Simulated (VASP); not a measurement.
# MgGeAs2 (I-42d) in VASP: single point with PBEsol

Aim: the single point of MgGeAs2 with PBEsol.

Program: VASP 6.6.1. These are calculated values, not measurements. Logs are shortened: lines on timing, memory, paths and dates and some standing lists are left out, and cuts for length are marked.

## 1. The cell of the first run

Symmetry: I-42d, No. 122, tetragonal system. Conventional cell: a = 5.959 Å, b = 5.959 Å, c = 11.106 Å, α = 90.00°, β = 90.00°, γ = 90.00°. Mg (site symmetry -4) has 4 As at 2.61 Å within 3.4 Å. Ge (site symmetry -4) has 4 As at 2.44 Å within 3.2 Å. As (site symmetry 2) has 2 Ge at 2.44 Å and 2 Mg at 2.61 Å within 3.2 Å.

## 2. Single point, PBEsol

INCAR reads:

```
ALGO = Normal
EDIFF = 1E-6
ENCUT = 600
GGA = PS
GGA_COMPAT = False
ISIF = 2
ISMEAR = 0
LASPH = True
LCHARG = False
LREAL = False
LWAVE = False
NBANDS = 36
NELM = 120
PREC = Accurate
SIGMA = 0.1
```

KPOINTS reads:

```
k-points
0
Gamma
  4 4 4
```

POSCAR reads:

```
MgGeAs2
1.0
   -2.9795015950      2.9795015950      5.5532287000
    2.9795015950     -2.9795015950      5.5532287000
    2.9795015950      2.9795015950     -5.5532287000
Mg Ge As
2 2 4
Direct
    0.7500000000      0.2500000000      0.5000000000
    0.0000000000      0.0000000000      0.0000000000
    0.5000000000      0.5000000000      0.0000000000
    0.2500000000      0.7500000000      0.5000000000
    0.8750000000      0.3998968300      0.0248968300
    0.6001031700      0.6250000000      0.4751031700
    0.3750000000      0.8501031700      0.9751031700
    0.1498968300      0.1250000000      0.5248968300
```

Potentials or basis: VASP PAW PBE potentials, release 64 (Mg, Ge_d, As).

Command:

```
cat potpaw_PBE.64/Mg/POTCAR potpaw_PBE.64/Ge_d/POTCAR potpaw_PBE.64/As/POTCAR > POTCAR
mpirun -np 1 vasp_std > vasp.out
```

OUTCAR:

```text
EDIFF = 1E-6
   ENCUT = 600
   GGA = PS
   ISIF = 2
   ISMEAR = 0
   LASPH = True
   LREAL = False
   NELM = 120
   PREC = Accurate

 ion  position               nearest neighbor table
   1  0.750  0.250  0.500-   5 2.61   6 2.61   8 2.61   7 2.61
   2  0.000  0.000  0.000-   8 2.61   5 2.61   7 2.61   6 2.61
   3  0.500  0.500  0.000-   6 2.44   5 2.44   7 2.44   8 2.44
   4  0.250  0.750  0.500-   7 2.44   6 2.44   8 2.44   5 2.44
   5  0.875  0.400  0.025-   3 2.44   4 2.44   2 2.61   1 2.61
   6  0.600  0.625  0.475-   3 2.44   4 2.44   2 2.61   1 2.61
   7  0.375  0.850  0.975-   4 2.44   3 2.44   1 2.61   2 2.61
   8  0.150  0.125  0.525-   4 2.44   3 2.44   1 2.61   2 2.61

  LATTYP: Found a body centered tetragonal cell.
 ALAT       =     5.9590031900
 C/A-ratio  =     1.8638112862

  Lattice vectors:

 A1 = (  -2.9795015950,   2.9795015950,   5.5532287000)
 A2 = (   2.9795015950,  -2.9795015950,   5.5532287000)
 A3 = (   2.9795015950,   2.9795015950,  -5.5532287000)

Analysis of symmetry for initial positions (statically):
=====================================================================
 Subroutine PRICEL returns:
 Original cell was already a primitive cell.

 Routine SETGRP: Setting up the symmetry group for a
 body centered tetragonal supercell.

 Subroutine GETGRP returns: Found  8 space group operations
 (whereof  4 operations were pure point group operations)
 out of a pool of 16 trial point group operations.

The static configuration has the point symmetry S_4 .
 The point group associated with its full space group is D_2d.

Analysis of symmetry for dynamics (positions and initial velocities):
=====================================================================
 Subroutine PRICEL returns:
 Original cell was already a primitive cell.

 Routine SETGRP: Setting up the symmetry group for a
 body centered tetragonal supercell.

 Subroutine GETGRP returns: Found  8 space group operations
 (whereof  4 operations were pure point group operations)
 out of a pool of 16 trial point group operations.

The dynamic configuration has the point symmetry S_4 .
 The point group associated with its full space group is D_2d.

 Subroutine INISYM returns: Found  8 space group operations
 (whereof  4 operations are pure point group operations),
 and found     1 'primitive' translations

[... 96 lines left out ...]
   EDIFFG = 0.1E-04   stopping-criterion for IOM
   NSW    =      0    number of steps for IOM
   IBRION =     -1    ionic relax: 0-MD 1-quasi-New 2-CG
   NFREE  =      0    steps in history (QN), initial steepest desc. (CG)
   ISIF   =      2    stress and relaxation
   ISYM   =      2    0-nonsym 1-usesym 2-fastsym
   POTIM  = 0.5000    time-step for ionic-motion
   TEBEG  =    0.0;   TEEND  =   0.0 temperature during run
   PSTRESS=    0.0 pullay stress
   NELECT =      52.0000    total number of electrons
   NUPDOWN=      -1.0000    fix difference up-down
   EMIN   =  10.00;   EMAX   =-10.00  energy-range for DOS
   EFERMI =   0.00;   METHOD = LEGACY
   ISMEAR =     0;   SIGMA  =   0.10  broadening in eV -4-tet -1-fermi 0-gaus
   EFERMI_NEDOS =   21; number of points for ismear=-14 and -15
   IALGO  =     38    algorithm
   IMIX   =      4    mixing-type and parameters
     AMIX     =   0.40;   BMIX     =  1.00
     AMIX_MAG =   1.60;   BMIX_MAG =  1.00
  volume/ion in A,a.u.               =      24.65       166.34
  Fermi-wavevector in a.u.,A,eV,Ry     =   1.049812  1.983858 14.995062  1.102106
  Thomas-Fermi vector in A             =   2.184790
   LORBIT       =      0    0 simple, 1 ext, 2 COOP (PROOUT), +10 PAW based schemes
   GGA     = PS    functional components
   LHFCALC =     F    Hartree Fock is set to
   AEXX    =    0.0000 exact exchange contribution
   IVDW    =     0    specifies the selected vdW correction
   LEPSILON=     F    determine dielectric tensor
   LRPA    =     F    only Hartree local field effects (RPA)
 non-spin polarized calculation
 Gauss-broadening in eV      SIGMA  =   0.10
  energy-cutoff  :      600.00
  volume of cell :      197.19
 maximum number of plane-waves:      6600
   NGX = 27   NGY = 27   NGZ = 27

 number of electron      52.0000014 magnetization

 Free energy of the ion-electron system (eV)
  ---------------------------------------------------
  ext. energy  EPLUGINS =         0.00000000
  ---------------------------------------------------
  free energy    TOTEN  =       -35.59849557 eV

  energy without entropy =      -35.59849556  energy(sigma->0) =      -35.59849557

 E-fermi :   3.2028     XC(G=0):  -9.0615

 val. band max:        2.8572856890   @ k =   0.0000   0.0000   0.0000
 cond. band min:       3.5483714927   @ k =   0.0000   0.0000   0.0000
 fundamental gap:      0.6910858038
 Fermi energy:         3.2028490048

 k-point     1 :       0.0000    0.0000    0.0000
  band No.  band energies     occupation
      1     -21.7650      2.00000
      2     -21.7650      2.00000
      3     -21.7645      2.00000
      4     -21.7601      2.00000
      5     -21.7577      2.00000
      6     -21.7577      2.00000
[... 496 lines left out ...]
     35       8.9980      0.00000
     36       9.0062      0.00000

------------------------ aborting loop because EDIFF is reached ----------------------------------------

  FORCE on cell =-STRESS in cart. coord.  units (eV):
  Direction    XX          YY          ZZ          XY          YZ          ZX
  --------------------------------------------------------------------------------------
  -------------------------------------------------------------------------------------
  Total        0.0760886      0.0760886     -0.1510762      0.0000000      0.0000000      0.0000000
  in kB        0.6182119      0.6182119     -1.2274786      0.0000000      0.0000000      0.0000000
  external PRESSURE =       0.0029818 kB  Pullay stress =       0.0000000 kB

 VOLUME and BASIS-vectors are now :
 -----------------------------------------------------------------------------
  energy-cutoff  :      600.00
  volume of cell :      197.19
      direct lattice vectors                 reciprocal lattice vectors
    -2.979501595  2.979501595  5.553228700     0.000000000  0.167813302  0.090037711
     2.979501595 -2.979501595  5.553228700     0.167813302  0.000000000  0.090037711
     2.979501595  2.979501595 -5.553228700     0.167813302  0.167813302  0.000000000

 POSITION                                       TOTAL-FORCE (eV/Angst)
 -----------------------------------------------------------------------------------
      0.00000      2.97950      2.77661        -0.000000     -0.000000     -0.000000
      0.00000      0.00000      0.00000        -0.000000     -0.000000     -0.000000
      0.00000      0.00000      5.55323         0.000000     -0.000000     -0.000000
      2.97950      0.00000      2.77661         0.000000     -0.000000      0.000000
     -1.34139      1.48975      6.94154        -0.008351     -0.000000     -0.000000
      1.48975      1.34139      4.16492        -0.000000      0.008351     -0.000000
      4.32089      1.48975      1.38831         0.008351     -0.000000     -0.000000
      1.48975      1.63811     -1.38831         0.000000     -0.008351     -0.000000
 -----------------------------------------------------------------------------------
    total drift:                                0.000003      0.000003      0.000003

  FREE ENERGIE OF THE ION-ELECTRON SYSTEM (eV)
  ---------------------------------------------------
  free  energy   TOTEN  =       -35.5984955733 eV

  energy  without entropy=      -35.5984955618  energy(sigma->0) =      -35.59849557
```

Wall time 2.2 min (1 thread of Intel Xeon 8481C, shared host); peak memory 0.49 GiB.

What came out:

```
Free energy            : -35.5985 eV
Pressure               : 0.0 GPa
Largest force          : 0.008 eV/Å
Band gap on the k mesh : 0.69 eV
```

Forces in eV/Å, atoms in the order of the input:
```
Mg   0.000  0.000  0.000
Mg   0.000  0.000  0.000
Ge   0.000  0.000  0.000
Ge   0.000  0.000  0.000
As  -0.008  0.000  0.000
As   0.000  0.008  0.000
As   0.008  0.000  0.000
As   0.000 -0.008  0.000
```

Caveat: semilocal functionals underestimate gaps, and a narrow one can read as zero; the PAW data sets were made with another functional, which shifts forces and pressure a little.
